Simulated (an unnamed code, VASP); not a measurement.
## Cu2O (Cuprite): VASP beside the unnamed code

Aim: how closely do two programs agree when they are given the same cell, functional and k mesh?

Method: plane waves, with VASP 6.6.1 beside it; band structure at r2SCAN-EpsX, in the unnamed code.

The database entry behind the starting cell differs from later determinations by our own check (0.1 to 0.3 % short, probably kX units), so it need not match the best structure at ambient conditions.

**1. The starting structure**

Symmetry: Pn-3m, No. 224, cubic system. The conventional cell has a = 4.260 Å, b = 4.260 Å, c = 4.260 Å, α = 90.00°, β = 90.00°, γ = 90.00°. Nearest to Cu lie 2 O at 1.84 Å. Nearest to O lie 4 Cu at 1.84 Å. Farther neighbours and most contacts between anions are not listed.

Coordinates:

```cif
data_structure
_symmetry_space_group_name_H-M 'Pn-3m:1'
_symmetry_Int_Tables_number 224
_cell_length_a 4.2600
_cell_length_b 4.2600
_cell_length_c 4.2600
_cell_angle_alpha 90.000
_cell_angle_beta 90.000
_cell_angle_gamma 90.000
_cell_volume 77.31
loop_
_atom_site_label
_atom_site_type_symbol
_atom_site_symmetry_multiplicity
_atom_site_Wyckoff_symbol
_atom_site_fract_x
_atom_site_fract_y
_atom_site_fract_z
_atom_site_occupancy
Cu1 Cu 4 b 0.25000 0.25000 0.25000 1
O1 O 2 a 0.00000 0.00000 0.00000 1
```

**2. VASP: band structure, r2SCAN-EpsX**

Levels along a path test the potential and the projectors away from the mesh points.

Lines of VASP's logs that name or quote its potential files are left out.

Contents of INCAR:

```
SYSTEM = Cu2O
PREC = Accurate
ENCUT = 520
EDIFF = 1E-06
NELM = 100
ISMEAR = 0
SIGMA = 0.02
LREAL = .FALSE.
ALGO = Normal
LHFCALC = .TRUE.
AEXX = 0.11
METAGGA = R2SCAN
LASPH = .TRUE.
NBANDS = 34
PRECFOCK = Fast
HFRCUT = -1
LORBIT = 11
LWAVE = .FALSE.
LCHARG = .FALSE.
KPAR = 2
```

Contents of POSCAR:

```
Cu2O
1.0
    4.2600000000      0.0000000000      0.0000000000
    0.0000000000      4.2600000000      0.0000000000
    0.0000000000      0.0000000000      4.2600000000
Cu O
4 2
Direct
    0.2500000000      0.2500000000      0.2500000000
    0.2500000000      0.7500000000      0.7500000000
    0.7500000000      0.7500000000      0.2500000000
    0.7500000000      0.2500000000      0.7500000000
    0.0000000000      0.0000000000      0.0000000000
    0.5000000000      0.5000000000      0.5000000000
```

Contents of KPOINTS:

```
Automatic mesh
0
Gamma
3 3 3
0 0 0
```

Contents of KPOINTS_OPT:

```
Line mode
6
Line-mode
Reciprocal
  0.00000000   0.00000000   0.00000000 GAMMA
  0.00000000   0.50000000   0.00000000 X

  0.00000000   0.50000000   0.00000000 X
  0.50000000   0.50000000   0.00000000 M

  0.50000000   0.50000000   0.00000000 M
  0.00000000   0.00000000   0.00000000 GAMMA

  0.00000000   0.00000000   0.00000000 GAMMA
  0.50000000   0.50000000   0.50000000 R

  0.50000000   0.50000000   0.50000000 R
  0.00000000   0.50000000   0.00000000 X

  0.50000000   0.50000000   0.00000000 M
  0.50000000   0.50000000   0.50000000 R
```

Potentials, in the order of the species: Cu and O (PBE family, release 64).

The run is started by

```bash
$ mpirun -np 8 vasp_std
```

Numbers of over 12 decimals in the logs are rounded to 6 here.

The program printed:

```text
[banner, memory and clock lines left out]
running    8 mpi-ranks, on    1 nodes
 distrk:  each k-point on    4 cores,    2 groups
 distr:  one band on    1 cores,    4 groups

 POSCAR found type information on POSCAR CuO
 POSCAR found :  2 types and       6 ions
|                                                                             |
|           W    W    AA    RRRRR   N    N  II  N    N   GGGG   !!!           |
|           W    W   A  A   R    R  NN   N  II  NN   N  G    G  !!!           |
|           W    W  A    A  R    R  N N  N  II  N N  N  G       !!!           |
|           W WW W  AAAAAA  RRRRR   N  N N  II  N  N N  G  GGG   !            |
|           WW  WW  A    A  R   R   N   NN  II  N   NN  G    G                |
|           W    W  A    A  R    R  N    N  II  N    N   GGGG   !!!           |
|                                                                             |
|     For optimal performance we recommend to set                             |
|       NCORE = 2 up to number-of-cores-per-socket                            |
|     NCORE specifies how many cores store one orbital (NPAR=cpu/NCORE).      |
|     This setting can greatly improve the performance of VASP for DFT.       |
|     The default, NCORE=1 might be grossly inefficient on modern             |
|     multi-core architectures or massively parallel machines. Do your        |
|     Unfortunately you need to use the default for GW and RPA                |
|     calculations (for HF NCORE is supported but not extensively tested      |
|     yet).                                                                   |
|                                                                             |

|                                                                             |
|               ----> ADVICE to this user running VASP <----                  |
|                                                                             |
|     You enforced a specific xc type in the INCAR file but a different       |
|     [... a line on the potential file left out ...]
|     I HOPE YOU KNOW WHAT YOU ARE DOING!                                     |
|                                                                             |

 LDA part: xc-table for (None), standard interpolation
|                                                                             |
|           W    W    AA    RRRRR   N    N  II  N    N   GGGG   !!!           |
|           W    W   A  A   R    R  NN   N  II  NN   N  G    G  !!!           |
|           W    W  A    A  R    R  N N  N  II  N N  N  G       !!!           |
|           W WW W  AAAAAA  RRRRR   N  N N  II  N  N N  G  GGG   !            |
|           WW  WW  A    A  R   R   N   NN  II  N   NN  G    G                |
|           W    W  A    A  R    R  N    N  II  N    N   GGGG   !!!           |
|                                                                             |
|     The number of bands has been changed from the values supplied in        |
|     The orbitals not found in the WAVECAR file will be initialized with     |
|     random numbers, which is usually adequate. For correlated               |
|     calculations, however, you should redo the groundstate calculation.     |
|     I found NBANDS = 34. Now, NBANDS = 36.                                  |
|                                                                             |

 found WAVECAR, reading the header
  number of bands has changed, file:    34 present:    36
  trying to continue reading WAVECAR, but it might fail
 POSCAR, INCAR and KPOINTS ok, starting setup
 FFT: planning ... GRIDC
 FFT: planning ... GRID_SOFT
 FFT: planning ... GRID
 HFRCUT set to (new)   7.928079
 reading WAVECAR
 random initialization beyond band           34
 the WAVECAR file was read successfully
 initial charge from wavefunction
 entering main loop
       N       E                     dE             d eps       ncg     rms          rms(c)
DAV:   1    -0.580814810628E+02   -0.58081E+02   -0.25089E+00   368   0.277E+01    0.350E+00
DAV:   2    -0.578363790956E+02    0.24510E+00   -0.18097E+00   360   0.268E+01    0.877E-01
DAV:   3    -0.578558204952E+02   -0.19441E-01   -0.12778E-01   452   0.682E+00    0.341E-01
DAV:   4    -0.578588171807E+02   -0.29967E-02   -0.14877E-02   416   0.108E+00    0.277E-01
DAV:   5    -0.578586641667E+02    0.15301E-03   -0.12871E-03   404   0.848E-01    0.145E-01
DAV:   6    -0.578587041934E+02   -0.40027E-04   -0.47276E-04   424   0.281E-01    0.816E-02
DAV:   7    -0.578587219421E+02   -0.17749E-04   -0.31949E-05   412   0.678E-02    0.510E-02
DAV:   8    -0.578587287502E+02   -0.68081E-05   -0.14629E-05   404   0.333E-02    0.324E-02
DAV:   9    -0.578587293756E+02   -0.62536E-06   -0.27054E-06   260   0.182E-02
   1 F= -.57858729E+02 E0= -.57858729E+02  d E =-.120335E-17
 Start KPOINTS_OPT (optional k-point list driver)
k-point batch [1-4\36]
       N       E                     dE             ncg
DAV:   1     0.236037593581E+04    0.11942E+04      288
DAV:   2     0.269225545708E+03   -0.20912E+04      292
DAV:   3    -0.907722252956E+02   -0.36000E+03      360
DAV:   4    -0.119173644076E+03   -0.28401E+02      404
DAV:   5    -0.119809904431E+03   -0.63626E+00      380
DAV:   6    -0.119818345812E+03   -0.84414E-02      408
DAV:   7    -0.119818593322E+03   -0.24751E-03      392
DAV:   8    -0.119818605955E+03   -0.12633E-04      352
DAV:   9    -0.119818606362E+03   -0.40698E-06      296
[...]
k-point batch [33-36\36]
       N       E                     dE             ncg
DAV:   1     0.230081039974E+04   -0.56220E+04      288
DAV:   2     0.237776861628E+03   -0.20630E+04      292
DAV:   3    -0.101606829434E+03   -0.33938E+03      360
DAV:   4    -0.127196724052E+03   -0.25590E+02      356
DAV:   5    -0.127660723312E+03   -0.46400E+00      324
DAV:   6    -0.127667591365E+03   -0.68681E-02      348
DAV:   7    -0.127667748625E+03   -0.15726E-03      392
DAV:   8    -0.127667753027E+03   -0.44020E-05      240
DAV:   9    -0.127667753291E+03   -0.26439E-06      192
```

Hardware: 8 MPI ranks of Intel Xeon Platinum 8488C (Sapphire Rapids), shared host.

From OUTCAR (step 2):

```text
ion  position               nearest neighbor table
   1  0.250  0.250  0.250-   5 1.84   6 1.84
   2  0.250  0.750  0.750-   5 1.84   6 1.84
   3  0.750  0.750  0.250-   5 1.84   6 1.84
   4  0.750  0.250  0.750-   5 1.84   6 1.84
   5  0.000  0.000  0.000-   1 1.84   2 1.84   3 1.84   4 1.84
   6  0.500  0.500  0.500-   1 1.84   2 1.84   3 1.84   4 1.84

  LATTYP: Found a simple cubic cell.
 ALAT       =     4.2600000000

 Subroutine GETGRP returns: Found 48 space group operations
 (whereof 24 operations were pure point group operations)

The static configuration has the point symmetry T_d .
 The point group associated with its full space group is O_h .

 Found      4 irreducible k-points:

   k-points           NKPTS =      4   k-points in BZ     NKDIM =     27   number of bands    NBANDS=     36

   dimension x,y,z NGX =    32 NGY =   32 NGZ =   32
   dimension x,y,z NGXF=    64 NGYF=   64 NGZF=   64

   ENCUT  =  520.0 eV  38.22 Ry    6.18 a.u.   7.92  7.92  7.92*2*pi/ulx,y,z

   NELECT =      56.0000    total number of electrons

 k-points in reciprocal lattice and weights: Automatic mesh
   0.00000000  0.00000000  0.00000000       0.037
   0.33333333  0.00000000  0.00000000       0.222
   0.33333333  0.33333333  0.00000000       0.444
   0.33333333  0.33333333  0.33333333       0.296

  exchange ACFDT corr.  =         0.00000000  see jH, gK, PRB 81, 115126

 average (electrostatic) potential at core
       1 -67.3038       2 -67.3038       3 -67.3038       4 -67.3037       5 -72.1627
       6 -72.1627

 E-fermi :   4.1284

 k-point     1 :       0.0000    0.0000    0.0000
  band No.  band energies     occupation
    ...
     24       2.0621      2.00000
     25       2.0621      2.00000
     26       4.0108      2.00000
     27       4.0108      2.00000
     28       4.0108      2.00000
     29       5.7475      0.00000
     30       6.3698      0.00000
     31       6.3698      0.00000
     32      13.6863      0.00000
     33      13.6863      0.00000
    ...

 k-point     2 :       0.3333    0.0000    0.0000
  band No.  band energies     occupation
    ...
     24       2.1137      2.00000
     25       2.2776      2.00000
     26       2.2776      2.00000
     27       3.7746      2.00000
     28       3.7746      2.00000
     29       6.6828      0.00000
     30       7.9079      0.00000
     31       7.9791      0.00000
     32      11.3512      0.00000
     33      13.2316      0.00000
    ...

 k-point     3 :       0.3333    0.3333    0.0000
  band No.  band energies     occupation
    ...
     24       2.2994      2.00000
     25       2.3675      2.00000
     26       2.4086      2.00000
     27       3.3221      2.00000
     28       3.5769      2.00000
     29       7.1095      0.00000
     30       7.6504      0.00000
     31       8.8795      0.00000
     32       9.7220      0.00000
     33      12.1315      0.00000
    ...

  energy-cutoff  :      520.00
  volume of cell :       77.31
      direct lattice vectors                 reciprocal lattice vectors
     4.260000000  0.000000000  0.000000000     0.234741784  0.000000000  0.000000000
     0.000000000  4.260000000  0.000000000     0.000000000  0.234741784  0.000000000
     0.000000000  0.000000000  4.260000000     0.000000000  0.000000000  0.234741784

 POSITION                                       TOTAL-FORCE (eV/Angst)
 -----------------------------------------------------------------------------------
      1.06500      1.06500      1.06500        -0.000000      0.000000     -0.000000
      1.06500      3.19500      3.19500         0.000000      0.000000      0.000000
      3.19500      3.19500      1.06500         0.000000     -0.000000     -0.000000
      3.19500      1.06500      3.19500        -0.000000      0.000000      0.000000
      0.00000      0.00000      0.00000        -0.000000      0.000000      0.000000
      2.13000      2.13000      2.13000         0.000000      0.000000      0.000000
 -----------------------------------------------------------------------------------
    total drift:                                0.000403     -0.000040      0.000245

  FREE ENERGIE OF THE ION-ELECTRON SYSTEM (eV)
  ---------------------------------------------------
  free  energy   TOTEN  =       -57.8587293756 eV

  energy  without entropy=      -57.8587293756  energy(sigma->0) =      -57.85872938

 total charge
# of ion       s       p       d       tot
------------------------------------------
    1        0.430   0.328   9.285  10.043
    2        0.430   0.328   9.285  10.043
    3        0.430   0.328   9.285  10.043
    4        0.430   0.328   9.285  10.043
    5        1.549   3.525   0.000   5.074
    6        1.549   3.525   0.000   5.074
--------------------------------------------------
tot          4.817   8.363  37.140  50.321

[... 1 further part left out ...]
```

This run has no spin polarisation, although Cu can carry a moment.

(Continued in part 2 of 2.)

[Lines on the potential files, build, host, timing and source positions are cut from VASP's logs without a mark.]

[Logs are printed without paths, hosts, clocks, repeated set-up lines and the standing remarks that a program may print on its own settings, such as how far it seeks lower states.]

[Hosts, paths, dates, database ids (printed as entryN), source tags and the programs' standing remarks are cut or masked in the printed files.]
